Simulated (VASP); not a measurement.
# SiC, self-consistent run: which settings are enough?

SiC, Imm2 (no. 44), 2 atoms in the cell. HSEsol; PAW potentials Si, C (PBE set). VASP 6.6.1. The cell is changed on purpose: last atom moved by 0.04 Å along z, cell strained by +1.5% along z.

Wanted: energy within 10 meV/atom.

What the run is for: energy; Accuracy asked: screening.

POSCAR:
```
SiC
1.0
    0.0000000000      2.1790000000      2.2116850000
    2.1790000000      0.0000000000      2.2116850000
    2.1790000000      2.1790000000      0.0000000000
Si C
1 1
Direct
    0.0000000000      0.0000000000      0.0000000000
    0.7591785200      0.7591785200      0.7408214800
```

The series start from Plane-wave cutoff (eV): 520; k-point mesh: 6 × 6 × 6; FFT grid for exact exchange (PRECFOCK): Normal; Reduction of the exchange mesh (NKRED): 1; Precision mode (PREC): Accurate; Electronic threshold (eV): 1e-6; Bands in all (NBANDS): 14; Aspherical gradient terms in the spheres (LASPH): yes; Electronic algorithm: ALGO=Normal. Each series keeps the choices made before it, and each single choice may use up half of a tolerance. Times cover all steps of a run.

## Plane-wave cutoff (eV)

| Plane-wave cutoff (eV) | Energy less reference (meV/atom) | Time (s) |
|---|---|---|
| 400 | -1 | 167 |
| 460 | 1 | 338 |
| 520 | 2 | 350 |
| 600 | 2 | 460 |
| 720 (reference) | 0 | 722 |

## k-point mesh

| k-point mesh | Energy less reference (meV/atom) | Time (s) |
|---|---|---|
| 4 × 4 × 4 | 58 | 34 |
| 6 × 6 × 6 | 5 | 167 |
| 8 × 8 × 8 | 0 | 729 |
| 10 × 10 × 10 (reference) | 0 | 2298 |

## FFT grid for exact exchange (PRECFOCK)

| FFT grid for exact exchange (PRECFOCK) | Energy less reference (meV/atom) | Time (s) |
|---|---|---|
| Fast | 0 | 77 |
| Normal | 0 | 167 |
| Accurate (reference) | 0 | 486 |

## Reduction of the exchange mesh (NKRED)

| Reduction of the exchange mesh (NKRED) | Energy less reference (meV/atom) | Time (s) |
|---|---|---|
| 2 | -25 | 24 |
| 1 (reference) | 0 | 77 |

## Precision mode (PREC)

| Precision mode (PREC) | Energy less reference (meV/atom) | Time (s) |
|---|---|---|
| Low | 0 | 88 |
| Normal | 0 | 66 |
| Accurate (reference) | 0 | 77 |

## Electronic threshold (eV)

| Electronic threshold (eV) | Energy less reference (meV/atom) | Time (s) |
|---|---|---|
| 0.001 | 0 | 23 |
| 0.0001 | 0 | 46 |
| 1e-5 | 0 | 56 |
| 1e-6 | 0 | 88 |
| 1e-7 | 0 | 78 |
| 1e-8 (reference) | 0 | 93 |

## Question

The rows run from the loosest to the tightest. For each series: choose the loosest value from which every tighter one stays within half of the tolerance.

## Answer

- Plane-wave cutoff (eV): 400
- k-point mesh: 6 × 6 × 6
- FFT grid for exact exchange (PRECFOCK): Fast
- Reduction of the exchange mesh (NKRED): 1, the tightest run, since the next looser one is off by more than half of the tolerance (convergence isn't shown beyond it)
- Precision mode (PREC): Low
- Electronic threshold (eV): 0.001

A joint check of all choices isn't shown.

## The input

INCAR.step1:
```
ALGO     = Normal         # electronic algorithm
EDIFF    = 1E-5           # SCF threshold, eV
EFERMI   = MIDGAP       
ENCUT    = 400            # plane-wave cutoff, eV
GGA      = PE             # functional
GGA_COMPAT= F            
ISIF     = 2              # what is computed and relaxed
ISMEAR   = 0              # smearing method
KPAR     = 8            
LASPH    = T              # aspherical terms in the spheres
LCHARG   = F              # write CHGCAR
LREAL    = F              # projectors in reciprocal space
LWAVE    = T              # write WAVECAR
NBANDS   = 14             # bands
NELM     = 120            # most SCF steps
PREC     = Low            # precision mode
SIGMA    = 0.03           # smearing width, eV
```

INCAR.step2, as INCAR.step1 but for:
```
- EDIFF = 1E-5
- GGA = PE
- LWAVE = T
+ EDIFF = 0.001
+ GGA = PS
+ HFSCREEN = 0.2
+ ISTART = 1
+ LHFCALC = T
+ LWAVE = F
+ PRECFOCK = Fast
```

KPOINTS:
```
Automatic mesh
0
Gamma
  6 6 6
  0 0 0
```

Commands (each step's output is kept before the next begins):
```
cat potpaw_PBE.64/Si/POTCAR potpaw_PBE.64/C/POTCAR > POTCAR
cp INCAR.step1 INCAR
mpirun -np 8 vasp_std > vasp.out
cp INCAR.step2 INCAR
mpirun -np 8 vasp_std > vasp.out
```

The chosen input took VASP 6.6.1 23 s on 8 cores (Intel Xeon Platinum 8375C @ 2.90GHz (Ice Lake)), a shared host.

## An input that fails: k-point groups that do not divide the ranks

VASP's message: M_divide: can not subdivide            8 nodes by           7.

Changes against the starting input:
```
- NELM = 120
- KPAR = 8
+ NELM = 97
+ KPAR = 7
```
